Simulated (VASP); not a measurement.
# LuSe (Fm-3m) in VASP: notebook, part 2 of 2

VASP 6.6.1. The steps go on from the part before.

### Step 4. Single point, r2SCAN

This run uses another cell than the first one, of 23.36 Å³/atom.

File POSCAR:

```
LuSe
1.0
    0.0000000000      2.8587741900      2.8587741900
    2.8587741900      0.0000000000      2.8587741900
    2.8587741900      2.8587741900      0.0000000000
Lu Se
1 1
Direct
    0.0000000000      0.0000000000      0.0000000000
    0.5000000000      0.5000000000      0.5000000000
```

File INCAR.step1:

```
SYSTEM = LuSe
  ALGO = Normal
  EDIFF = 1E-4
  ENCUT = 520
  GGA = PE
  ISMEAR = -1
  LASPH = .True.
  LCHARG = .False.
  LREAL = .False.
  LWAVE = .True.
  NBANDS = 22
  NELM = 60
  PREC = Accurate
  SIGMA = 0.1
```

File INCAR.step2:

```
SYSTEM = LuSe
  ALGO = Normal
  EDIFF = 1E-6
  ENCUT = 520
  ISIF = 2
  ISMEAR = -1
  ISTART = 1
  LASPH = .True.
  LCHARG = .False.
  LMIXTAU = .True.
  LREAL = .False.
  LWAVE = .False.
  METAGGA = R2SCAN
  NBANDS = 22
  NELM = 60
  PREC = Accurate
  SIGMA = 0.1
```

File KPOINTS:

```
k-points
0
Gamma
  10 10 10
  0 0 0
```

On the command line:

```bash
$ cat potpaw_PBE.64/Lu/POTCAR potpaw_PBE.64/Se/POTCAR > POTCAR
$ cp INCAR.step1 INCAR
$ mpirun -np 1 vasp_std > vasp.out
$ cp INCAR.step2 INCAR
$ mpirun -np 1 vasp_std > vasp.out
```

Run time: 6.4 min. Hardware: 1 thread of Intel Xeon 8259CL, shared host; peak memory 0.21 GiB.

Results (log left out):

| Quantity | Value |
| --- | --- |
| Free energy | -55.8838 eV |
| Pressure | -4.2 GPa |
| Band gap on the k mesh | zero (an odd number of electrons rules out a gap without spin polarisation) |

Levels at points of the mesh, in eV from the Fermi level:
| k point | band 13 | band 14 | band 15 | band 16 | band 17 | band 18 | band 19 | band 20 |
| --- | --- | --- | --- | --- | --- | --- | --- | --- |
| (0.00, 0.00, 0.00) | -3.59 | -3.59 | -3.59 | -0.21 | -0.21 | -0.21 | 0.09 | 0.63 |
| (0.50, 0.00, 0.00) | -6.79 | -5.53 | -5.53 | 1.50 | 2.43 | 2.53 | 2.53 | 5.33 |
| (0.50, 0.50, 0.00) | -6.56 | -4.66 | -4.66 | -2.26 | 1.04 | 1.82 | 3.48 | 3.48 |

Caveat: the cell stands under tension; the PAW data sets were made with another functional, which shifts forces and pressure a little; spin-orbit coupling is left out, which moves the levels of the heavy elements.

### Step 5. Relaxation of cell and atoms, r2SCAN

This run uses another cell than the first one, of 21.67 Å³/atom.

File POSCAR:

```
LuSe
1.0
    0.0000000000      2.7880000000      2.7880000000
    2.7880000000      0.0000000000      2.7880000000
    2.7880000000      2.7880000000      0.0000000000
Lu Se
1 1
Direct
    0.0000000000      0.0000000000      0.0000000000
    0.5000000000      0.5000000000      0.5000000000
```

File INCAR.step1:

```
SYSTEM = LuSe
PREC = Accurate ; ENCUT = 600
ISMEAR = -1 ; SIGMA = 0.1
LREAL = .False. ; LASPH = .True.
NELM = 60 ; GGA = PE
ALGO = Normal ; EDIFF = 1E-4
LWAVE = .True. ; LCHARG = .False.
```

File INCAR.step2:

```
SYSTEM = LuSe
PREC = Accurate ; ENCUT = 600
EDIFF = 1E-6 ; ISMEAR = -1
SIGMA = 0.1 ; LREAL = .False.
LASPH = .True. ; NELM = 60
ALGO = Normal ; ISIF = 3
LWAVE = .False. ; LCHARG = .False.
METAGGA = R2SCAN ; LMIXTAU = .True.
IBRION = 2 ; NSW = 80
EDIFFG = -0.01 ; ISTART = 1
```

File KPOINTS:

```
Automatic mesh
0
Gamma
  10 10 10
  0 0 0
```

Potentials or basis: VASP PAW PBE potentials, release 64 (Lu, Se).

On the command line:

```bash
$ cat potpaw_PBE.64/Lu/POTCAR potpaw_PBE.64/Se/POTCAR > POTCAR
$ cp INCAR.step1 INCAR
$ mpirun -np 1 vasp_std > vasp.out
$ cp INCAR.step2 INCAR
$ mpirun -np 1 vasp_std > vasp.out
```

OUTCAR:

```text
SYSTEM = LuSe
   PREC = Accurate
   ENCUT = 600
   EDIFF = 1E-6
   ISMEAR = -1
   LREAL = .False.
   LASPH = .True.
   NELM = 60
   ISIF = 3
   METAGGA = R2SCAN
   IBRION = 2
   NSW = 80
   EDIFFG = -0.01
   ISTART = 1

 ion  position               nearest neighbor table
   1  0.000  0.000  0.000-   2 2.79   2 2.79   2 2.79   2 2.79   2 2.79   2 2.79
   2  0.500  0.500  0.500-   1 2.79   1 2.79   1 2.79   1 2.79   1 2.79   1 2.79

  LATTYP: Found a face centered cubic cell.
 ALAT       =     5.5760000000

  Lattice vectors:

 A1 = (   0.0000000000,   2.7880000000,   2.7880000000)
 A2 = (   2.7880000000,   0.0000000000,   2.7880000000)
 A3 = (   2.7880000000,   2.7880000000,   0.0000000000)

Analysis of symmetry for initial positions (statically):
=====================================================================
 Subroutine PRICEL returns:
 Original cell was already a primitive cell.

 Routine SETGRP: Setting up the symmetry group for a
 face centered cubic supercell.

 Subroutine GETGRP returns: Found 48 space group operations
 (whereof 48 operations were pure point group operations)
 out of a pool of 48 trial point group operations.

[... 163 lines left out ...]

------------------------ aborting loop because EDIFF is reached ----------------------------------------

  FORCE on cell =-STRESS in cart. coord.  units (eV):
  Direction    XX          YY          ZZ          XY          YZ          ZX
  --------------------------------------------------------------------------------------
  -------------------------------------------------------------------------------------
  Total        0.6155997      0.6155997      0.6155997     -0.0000000      0.0000000      0.0000000
  in kB       22.7562487     22.7562487     22.7562487     -0.0000000      0.0000000      0.0000000
  external PRESSURE =      22.7562487 kB  Pullay stress =       0.0000000 kB
[... 95 lines left out ...]
--------------------------------------- Ionic step        4  -------------------------------------------

 number of electron      30.9999997 magnetization

 Free energy of the ion-electron system (eV)
  ---------------------------------------------------
  ext. energy  EPLUGINS =         0.00000000
  ---------------------------------------------------
  free energy    TOTEN  =       -55.91647131 eV

  energy without entropy =      -55.88406220  energy(sigma->0) =      -55.90026675

 E-fermi :   5.9841     XC(G=0): -11.6735

 val. band max:        5.9819504382   @ k =   0.2000   0.0000   0.0000
 cond. band min:       6.0077836505   @ k =  -0.3000   0.5000   0.2000
 fundamental gap:      0.0258332122
 Fermi energy:         5.9841352720

 k-point     1 :       0.0000    0.0000    0.0000
  band No.  band energies     occupation
      1     -53.4668      2.00000
      2     -23.4813      2.00000
      3     -23.4813      2.00000
      4     -23.4813      2.00000
      5     -10.7423      2.00000
      6      -0.8363      2.00000
[... 505 lines left out ...]
      6      -1.0254      2.00000
[... 11 lines left out ...]
     18       8.1586      0.00000
     19       9.3931      0.00000

 [... further k-points ...]
[... 5 lines left out ...]
  --------------------------------------------------------------------------------------
  -------------------------------------------------------------------------------------
  Total       -0.0022166     -0.0022166     -0.0022166     -0.0000000     -0.0000000      0.0000000
  in kB       -0.0800760     -0.0800760     -0.0800760     -0.0000000     -0.0000000      0.0000000
  external PRESSURE =      -0.0800760 kB  Pullay stress =       0.0000000 kB
[... 17 lines left out ...]
  FREE ENERGIE OF THE ION-ELECTRON SYSTEM (eV)
  ---------------------------------------------------
  free  energy   TOTEN  =       -55.9164713055 eV

  energy  without entropy=      -55.8840621984  energy(sigma->0) =      -55.90026675

 reached required accuracy - stopping structural energy minimisation
```

OUTCAR.step1:

```text
SYSTEM = LuSe
   PREC = Accurate
   ENCUT = 600
   ISMEAR = -1
   LREAL = .False.
   LASPH = .True.
[... 748 lines left out ...]
      0.00000      0.00000      0.00000         0.000000     -0.000000      0.000000
      2.78800      2.78800      2.78800        -0.000000      0.000000     -0.000000
 -----------------------------------------------------------------------------------
    total drift:                                0.000000     -0.000000     -0.000000

  FREE ENERGIE OF THE ION-ELECTRON SYSTEM (eV)
  ---------------------------------------------------
  free  energy   TOTEN  =       -11.0587923266 eV

  energy  without entropy=      -11.0262018572  energy(sigma->0) =      -11.04249709
```

OSZICAR.step1:

```text
N       E                     dE             d eps       ncg     rms          rms(c)
DAV:   1     0.172095926407E+03    0.17210E+03   -0.13876E+04  2162   0.567E+03
DAV:   2     0.524209416714E+01   -0.16685E+03   -0.16051E+03  1846   0.491E+02
DAV:   3    -0.103896002356E+02   -0.15632E+02   -0.15178E+02  1991   0.114E+02
DAV:   4    -0.112315584827E+02   -0.84196E+00   -0.83325E+00  2888   0.219E+01
DAV:   5    -0.112519728610E+02   -0.20414E-01   -0.20306E-01  2217   0.289E+00    0.641E+00
DAV:   6    -0.110846498298E+02    0.16732E+00   -0.42269E-01  3001   0.303E+01    0.360E+00
DAV:   7    -0.110624578864E+02    0.22192E-01   -0.31527E-01  2999   0.606E+00    0.906E-01
DAV:   8    -0.110587342670E+02    0.37236E-02   -0.27323E-02  2884   0.404E+00    0.227E-01
DAV:   9    -0.110587152712E+02    0.18996E-04   -0.38054E-03  2786   0.879E-01    0.730E-02
DAV:  10    -0.110587923266E+02   -0.77055E-04   -0.28957E-04  1979   0.143E-01
   1 F= -.11058792E+02 E0= -.11042497E+02  d E =-.325905E-01
```

Wall time 14 min (1 thread of Intel Xeon 8259CL, shared host); peak memory 0.25 GiB.

Results:

```yaml
Free_energy: -55.9165 eV
Relaxed_volume: 22.18 Å³/atom
Relaxed_cell: a = 3.973 Å, b = 3.973 Å, c = 3.973 Å, α = 60.00°, β = 60.00°, γ = 60.00°
Space_group_after_relaxing_to_0.1_Å: Fm-3m (No. 225)
Energy_gained_by_relaxing: 3.9 meV/atom
Ionic_steps: 4
Pressure_after_relaxing: 0.0 GPa
Band_gap_on_the_k_mesh: zero (an odd number of electrons rules out a gap without spin polarisation)
```

Step by step:
```csv
step,energy change (eV),largest force (eV/Å),pressure (GPa),volume (Å³)
1,0.0000,0.0000,2.28,43.34
2,-0.0030,0.0000,-1.89,45.30
3,-0.0079,0.0000,-0.22,44.45
4,-0.0079,0.0000,-0.01,44.35
```

Final structure:
```
Lu Se
1.0
     0.00000    2.80947    2.80947
     2.80947    0.00000    2.80947
     2.80947    2.80947    0.00000
Lu Se
1 1
Cartesian
  0.0000 0.0000 0.0000
  2.8095 2.8095 2.8095
```

Levels at points of the mesh, in eV from the Fermi level:
| k point | band 13 | band 14 | band 15 | band 16 | band 17 | band 18 | band 19 |
| --- | --- | --- | --- | --- | --- | --- | --- |
| (0.00, 0.00, 0.00) | -3.52 | -3.52 | -3.52 | -0.26 | -0.26 | -0.26 | 0.49 |
| (0.50, 0.00, 0.00) | -6.65 | -5.66 | -5.66 | 1.63 | 2.62 | 2.69 | 2.69 |
| (0.50, 0.50, 0.00) | -6.63 | -4.64 | -4.64 | -2.42 | 1.31 | 1.91 | 3.71 |

Caveat: the PAW data sets were made with another functional, which shifts forces and pressure a little; spin-orbit coupling is left out, which moves the levels of the heavy elements.

### Step 6. The runs side by side

```csv
task,cell,cutoff (eV),gap on the mesh (eV),pressure (GPa)
single point,"a = 3.991 Å, angles 60.0°, 2 atoms",520,none,-1.3
single point,"a = 4.017 Å, angles 60.0°, 2 atoms",520,none,-2.8
single point,"a = 4.043 Å, angles 60.0°, 2 atoms",520,none,-4.2
relaxation of cell and atoms,"relaxed from a = 3.943 Å, angles 60.0°, 2 atoms",600,none,0.0
```

Alike in all rows: level r2SCAN; potentials or basis VASP PAW PBE potentials, release 64 (Lu, Se); no spin polarisation; k mesh 10 × 10 × 10; smearing fermi-dirac 0.1 eV.

Caveats: the PAW data sets were made with another functional, which shifts forces and pressure a little; spin-orbit coupling is left out, which moves the levels of the heavy elements; the cell stands under tension (at least some runs).

Total energies depend on the potentials used, so only differences within one code and one set of settings carry meaning.
